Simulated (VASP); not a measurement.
# LaMgNi4 (F-43m) in VASP: single point with LDA

Aim: the single point of LaMgNi4 with LDA.

All numbers are computed with VASP 6.6.1; they aren't measurements. Logs are shortened: lines on timing, memory, paths and dates and some standing lists are left out, and cuts for length are marked.

## (1) The cell of the first run

Symmetry: F-43m, No. 216, cubic system. Conventional cell: a = 6.945 Å, b = 6.945 Å, c = 6.945 Å, α = 90.00°, β = 90.00°, γ = 90.00°. La (site symmetry -43m) has 12 Ni at 2.88 Å and 4 Mg at 3.01 Å within 3.8 Å. Mg (site symmetry -43m) has 12 Ni at 2.88 Å and 4 La at 3.01 Å within 3.8 Å. Within 3.2 Å of Ni (site symmetry 3m) lie 6 Ni at 2.42 to 2.49 Å and 3 Mg at 2.88 Å and 3 La at 2.88 Å.

## (2) Single point, LDA, collinear spin, ferromagnetic start

Input file INCAR:

```
PREC = Accurate
ENCUT = 520
EDIFF = 1E-7
ISMEAR = 0
SIGMA = 0.1
LREAL = False
LASPH = True
NELM = 150
ALGO = Normal
ISIF = 2
LWAVE = False
LCHARG = False
ISPIN = 2
MAGMOM = 0 0 2 2 2 2
LORBIT = 11
LMAXMIX = 6
GGA = CA
NBANDS = 40
```

Input file KPOINTS:

```
Automatic mesh
0
Gamma
  8 8 8
```

Input file POSCAR:

```
LaMgNi4
1.0
    0.0000000000      3.4724561809      3.4724561809
    3.4724561809      0.0000000000      3.4724561809
    3.4724561809      3.4724561809      0.0000000000
La Mg Ni
1 1 4
Direct
    0.0000000000      0.0000000000      0.0000000000
    0.2500000000      0.2500000000      0.2500000000
    0.6234192518      0.6234192518      0.6234192518
    0.6234192518      0.6234192518      0.1297422446
    0.1297422446      0.6234192518      0.6234192518
    0.6234192518      0.1297422446      0.6234192518
```

Potentials or basis: VASP PAW LDA potentials, release 64 (La, Mg, Ni).

On the command line:

```bash
cat potpaw_LDA.64/La/POTCAR potpaw_LDA.64/Mg/POTCAR potpaw_LDA.64/Ni/POTCAR > POTCAR
mpirun -np 1 vasp_std > vasp.out
```

OUTCAR:

```text
PREC = Accurate
   ENCUT = 520
   EDIFF = 1E-7
   ISMEAR = 0
   LREAL = False
   LASPH = True
   NELM = 150
   ISIF = 2
   ISPIN = 2
   LORBIT = 11
   GGA = CA

 ion  position               nearest neighbor table
   1  0.000  0.000  0.000-   4 2.88   5 2.88   6 2.88   3 2.88   3 2.88   3 2.88   6 2.88   5 2.88
                             6 2.88   4 2.88   4 2.88   5 2.88   2 3.01   2 3.01   2 3.01   2 3.01
   2  0.250  0.250  0.250-   5 2.88   6 2.88   4 2.88   5 2.88   4 2.88   6 2.88   3 2.88   3 2.88
                             3 2.88   4 2.88   5 2.88   6 2.88   1 3.01   1 3.01   1 3.01   1 3.01
   3  0.623  0.623  0.623-   4 2.42   5 2.42   6 2.42   5 2.49   6 2.49   4 2.49   2 2.88   2 2.88
                             2 2.88   1 2.88   1 2.88   1 2.88
   4  0.623  0.623  0.130-   3 2.42   5 2.42   6 2.42   6 2.49   5 2.49   3 2.49   2 2.88   2 2.88
                             2 2.88   1 2.88   1 2.88   1 2.88
   5  0.130  0.623  0.623-   3 2.42   4 2.42   6 2.42   6 2.49   4 2.49   3 2.49   2 2.88   2 2.88
                             2 2.88   1 2.88   1 2.88   1 2.88
   6  0.623  0.130  0.623-   3 2.42   4 2.42   5 2.42   5 2.49   4 2.49   3 2.49   2 2.88   2 2.88
                             2 2.88   1 2.88   1 2.88   1 2.88

  LATTYP: Found a face centered cubic cell.
 ALAT       =     6.9449123618

  Lattice vectors:

 A1 = (   0.0000000000,   3.4724561809,   3.4724561809)
 A2 = (   3.4724561809,   0.0000000000,   3.4724561809)
 A3 = (   3.4724561809,   3.4724561809,   0.0000000000)

Analysis of symmetry for initial positions (statically):
=====================================================================
 Subroutine PRICEL returns:
 Original cell was already a primitive cell.

 Routine SETGRP: Setting up the symmetry group for a
 face centered cubic supercell.

 Subroutine GETGRP returns: Found 24 space group operations
 (whereof 24 operations were pure point group operations)
 out of a pool of 48 trial point group operations.

The static configuration has the point symmetry T_d .

Analysis of symmetry for dynamics (positions and initial velocities):
=====================================================================
 Subroutine PRICEL returns:
 Original cell was already a primitive cell.

 Routine SETGRP: Setting up the symmetry group for a
 face centered cubic supercell.

 Subroutine GETGRP returns: Found 24 space group operations
 (whereof 24 operations were pure point group operations)
 out of a pool of 48 trial point group operations.

The dynamic configuration has the point symmetry T_d .

Analysis of structural, dynamic, and magnetic symmetry:
=====================================================================
 Subroutine PRICEL returns:
 Original cell was already a primitive cell.

 Routine SETGRP: Setting up the symmetry group for a
 face centered cubic supercell.

 Subroutine GETGRP returns: Found 24 space group operations
 (whereof 24 operations were pure point group operations)
 out of a pool of 48 trial point group operations.

The overall configuration has the point symmetry T_d .

 Subroutine INISYM returns: Found 24 space group operations
 (whereof 24 operations are pure point group operations),
 and found     1 'primitive' translations

----------------------------------------------------------------------------------------

                                     Primitive cell

  volume of cell :      83.7414

  direct lattice vectors                    reciprocal lattice vectors
     0.000000000  3.472456181  3.472456181    -0.143990298  0.143990298  0.143990298
     3.472456181  0.000000000  3.472456181     0.143990298 -0.143990298  0.143990298
     3.472456181  3.472456181  0.000000000     0.143990298  0.143990298 -0.143990298

  length of vectors
     4.910794626  4.910794626  4.910794626     0.249398512  0.249398512  0.249398512

  position of ions in fractional coordinates (direct lattice)
     0.000000000  0.000000000  0.000000000
     0.250000000  0.250000000  0.250000000
     0.623419252  0.623419252  0.623419252
     0.623419252  0.623419252  0.129742245
     0.129742245  0.623419252  0.623419252
     0.623419252  0.129742245  0.623419252

  ion indices of the primitive-cell ions
   primitive index   ion index
                 1           1
                 2           2
                 3           3
                 4           4
                 5           5
                 6           6

----------------------------------------------------------------------------------------

 KPOINTS: Automatic mesh

Automatic generation of k-mesh.
 Grid dimensions read from file:
 generate k-points for:    8    8    8

 Generating k-lattice:

  Cartesian coordinates                     Fractional coordinates (reciprocal lattice)
    -0.017998787  0.017998787  0.017998787     0.125000000  0.000000000  0.000000000
     0.017998787 -0.017998787  0.017998787     0.000000000  0.125000000  0.000000000
     0.017998787  0.017998787 -0.017998787     0.000000000  0.000000000  0.125000000

  Length of vectors
     0.031174814  0.031174814  0.031174814

  Shift w.r.t. Gamma in fractional coordinates (k-lattice)
     0.000000000  0.000000000  0.000000000

 Subroutine IBZKPT returns following result:
 ===========================================

 Found     29 irreducible k-points:

 Following reciprocal coordinates:
            Coordinates               Weight
  0.000000  0.000000  0.000000      1.000000
  0.125000  0.000000  0.000000      8.000000
  0.250000  0.000000  0.000000      8.000000
  0.375000  0.000000  0.000000      8.000000
  0.500000  0.000000  0.000000      4.000000
  0.125000  0.125000  0.000000      6.000000
[... 16 lines left out ...]
  0.500000  0.250000  0.125000     48.000000
 -0.375000  0.250000  0.125000     24.000000
 [... further k-points ...]
   k-points           NKPTS =     29   k-points in BZ     NKDIM =     29   number of bands    NBANDS=     40
   number of dos      NEDOS =    301   number of ions     NIONS =      6
   total plane-waves  NPLWV =  64000
   dimension x,y,z NGX =    40 NGY =   40 NGZ =   40
   dimension x,y,z NGXF=    80 NGYF=   80 NGZF=   80
   ions per type =               1   1   4
   NGX,Y,Z   is equivalent  to a cutoff of  13.54, 13.54, 13.54 a.u.
   NGXF,Y,Z  is equivalent  to a cutoff of  27.08, 27.08, 27.08 a.u.
 SYSTEM =  unknown system
   PREC   = accura    normal or accurate (medium, high low for compatibility)
   ISTART =      0    job   : 0-new  1-cont  2-samecut
   ICHARG =      2    charge: 1-file 2-atom 10-const
   ISPIN  =      2    spin polarized calculation?
   LNONCOLLINEAR =      F non collinear calculations
   LSORBIT =      F    spin-orbit coupling
   LASPH  =      T    aspherical Exc in radial PAW
   ENCUT  =  520.0 eV  38.22 Ry    6.18 a.u.   9.13  9.13  9.13*2*pi/ulx,y,z
   NELM   =    150;   NELMIN=  2; NELMDL= -5     # of ELM steps
   EDIFF  = 0.1E-06   stopping-criterion for ELM
   LREAL  =      F    real-space projection
   EDIFFG = 0.1E-05   stopping-criterion for IOM
   NSW    =      0    number of steps for IOM
   IBRION =     -1    ionic relax: 0-MD 1-quasi-New 2-CG
   NFREE  =      0    steps in history (QN), initial steepest desc. (CG)
   ISIF   =      2    stress and relaxation
   ISYM   =      2    0-nonsym 1-usesym 2-fastsym
   POTIM  = 0.5000    time-step for ionic-motion
   TEBEG  =    0.0;   TEEND  =   0.0 temperature during run
   PSTRESS=    0.0 pullay stress
   NELECT =      53.0000    total number of electrons
   NUPDOWN=      -1.0000    fix difference up-down
   EMIN   =  10.00;   EMAX   =-10.00  energy-range for DOS
   EFERMI =   0.00;   METHOD = LEGACY
   ISMEAR =     0;   SIGMA  =   0.10  broadening in eV -4-tet -1-fermi 0-gaus
   EFERMI_NEDOS =   21; number of points for ismear=-14 and -15
   IALGO  =     38    algorithm
   IMIX   =      4    mixing-type and parameters
     AMIX     =   0.40;   BMIX     =  1.00
     AMIX_MAG =   1.60;   BMIX_MAG =  1.00
  volume/ion in A,a.u.               =      13.96        94.19
  Fermi-wavevector in a.u.,A,eV,Ry     =   1.405573  2.656147 26.880145  1.975635
  Thomas-Fermi vector in A             =   2.528020
   LORBIT       =     11    0 simple, 1 ext, 2 COOP (PROOUT), +10 PAW based schemes
   GGA     = CA    functional components
   LHFCALC =     F    Hartree Fock is set to
   AEXX    =    0.0000 exact exchange contribution
   IVDW    =     0    specifies the selected vdW correction
   LEPSILON=     F    determine dielectric tensor
   LRPA    =     F    only Hartree local field effects (RPA)
 spin polarized calculation
 Gauss-broadening in eV      SIGMA  =   0.10
  energy-cutoff  :      520.00
  volume of cell :       83.74
 maximum number of plane-waves:      2272
 NGX is ok and might be reduce to    40
   NGX = 19   NGY = 19   NGZ = 19

 number of electron      52.9999999 magnetization       0.0008755

 Free energy of the ion-electron system (eV)
  ---------------------------------------------------
  ext. energy  EPLUGINS =         0.00000000
  ---------------------------------------------------
  free energy    TOTEN  =       -35.85282190 eV

  energy without entropy =      -35.81692753  energy(sigma->0) =      -35.83487472

 E-fermi :   8.9013     XC(G=0): -12.3215

 val. band max:        8.8999632805   @ k =  -0.3750   0.2500   0.1250
 cond. band min:       8.9180453355   @ k =  -0.1250   0.1250   0.0000
 fundamental gap:      0.0180820550
 Fermi energy:         8.9013308018

 spin component 1

 k-point     1 :       0.0000    0.0000    0.0000
  band No.  band energies     occupation
      1     -22.3539      1.00000
      2      -6.4651      1.00000
      3      -6.4651      1.00000
      4      -6.4651      1.00000
      5       1.5934      1.00000
      6       5.0123      1.00000
[... 30 lines left out ...]
     37      12.3354      0.00000
     38      12.3354      0.00000
[... 941 lines left out ...]
     37      12.4778      0.00000
     38      12.5295      0.00000

 [... further k-points ...]

 spin component 2

 k-point     1 :       0.0000    0.0000    0.0000
  band No.  band energies     occupation
      1     -22.3539      1.00000
      2      -6.4651      1.00000
      3      -6.4651      1.00000
      4      -6.4651      1.00000
      5       1.5934      1.00000
      6       5.0125      1.00000
[... 30 lines left out ...]
     37      12.3354      0.00000
     38      12.3354      0.00000
[... 941 lines left out ...]
     37      12.4779      0.00000
     38      12.5296      0.00000

 [... further k-points ...]

 [bands above 38 left out]

------------------------ aborting loop because EDIFF is reached ----------------------------------------

  FORCE on cell =-STRESS in cart. coord.  units (eV):
  Direction    XX          YY          ZZ          XY          YZ          ZX
  --------------------------------------------------------------------------------------
  -------------------------------------------------------------------------------------
  Total       -0.1752177     -0.1752177     -0.1752177      0.0000000      0.0000000     -0.0000000
  in kB       -3.3523410     -3.3523410     -3.3523410      0.0000000      0.0000000     -0.0000000
  external PRESSURE =      -3.3523410 kB  Pullay stress =       0.0000000 kB

 VOLUME and BASIS-vectors are now :
 -----------------------------------------------------------------------------
  energy-cutoff  :      520.00
  volume of cell :       83.74
      direct lattice vectors                 reciprocal lattice vectors
     0.000000000  3.472456181  3.472456181    -0.143990298  0.143990298  0.143990298
     3.472456181  0.000000000  3.472456181     0.143990298 -0.143990298  0.143990298
     3.472456181  3.472456181  0.000000000     0.143990298  0.143990298 -0.143990298

 POSITION                                       TOTAL-FORCE (eV/Angst)
 -----------------------------------------------------------------------------------
      0.00000      0.00000      0.00000        -0.000000     -0.000000     -0.000000
      1.73623      1.73623      1.73623        -0.000000     -0.000000     -0.000000
      4.32959      4.32959      4.32959         0.001832      0.001832      0.001832
      2.61532      2.61532      4.32959        -0.001832     -0.001832      0.001832
      4.32959      2.61532      2.61532         0.001832     -0.001832     -0.001832
      2.61532      4.32959      2.61532        -0.001832      0.001832     -0.001832
 -----------------------------------------------------------------------------------
    total drift:                               -0.000000     -0.000000     -0.000000

  FREE ENERGIE OF THE ION-ELECTRON SYSTEM (eV)
  ---------------------------------------------------
  free  energy   TOTEN  =       -35.8528219000 eV

  energy  without entropy=      -35.8169275322  energy(sigma->0) =      -35.83487472

 total charge

# of ion       s       p       d       f       tot
--------------------------------------------------
    1        2.077   5.575   1.053   0.236   8.940
    2        0.236   0.152   0.031   0.000   0.419
    3        0.548   0.445   8.397   0.000   9.390
    4        0.548   0.445   8.397   0.000   9.390
    5        0.548   0.445   8.397   0.000   9.390
    6        0.548   0.445   8.397   0.000   9.390
--------------------------------------------------
tot          4.506   7.506  34.670   0.236  46.918

 magnetization (x)

# of ion       s       p       d       f       tot
--------------------------------------------------
    1       -0.000   0.000  -0.000  -0.000  -0.000
    2        0.000  -0.000  -0.000   0.000   0.000
    3       -0.000  -0.000   0.000   0.000   0.000
    4       -0.000  -0.000   0.000   0.000   0.000
    5       -0.000  -0.000   0.000   0.000   0.000
    6       -0.000  -0.000   0.000   0.000   0.000
--------------------------------------------------
tot         -0.000  -0.000   0.001  -0.000   0.001
```

Run time: 3.9 min. Hardware: 1 thread of AMD EPYC 9R45 (Zen 5), shared host; peak memory 0.3 GiB.

Results:

```
Free energy                                           : -35.8528 eV
Pressure                                              : -0.3 GPa
Largest force                                         : 0.003 eV/Å
Net moment                                            : 0.00 μB per cell
Valence electrons inside the program's atomic spheres : La 8.94; Mg 0.42; Ni 9.39
```

Forces on the atoms (eV/Å):
```
La   0.000  0.000  0.000
Mg   0.000  0.000  0.000
Ni   0.002  0.002  0.002
Ni  -0.002 -0.002  0.002
Ni   0.002 -0.002 -0.002
Ni  -0.002  0.002 -0.002
```

Caveat: the moments typed at the start vanished in this run; spin-orbit coupling is left out, which moves the levels of the heavy elements.
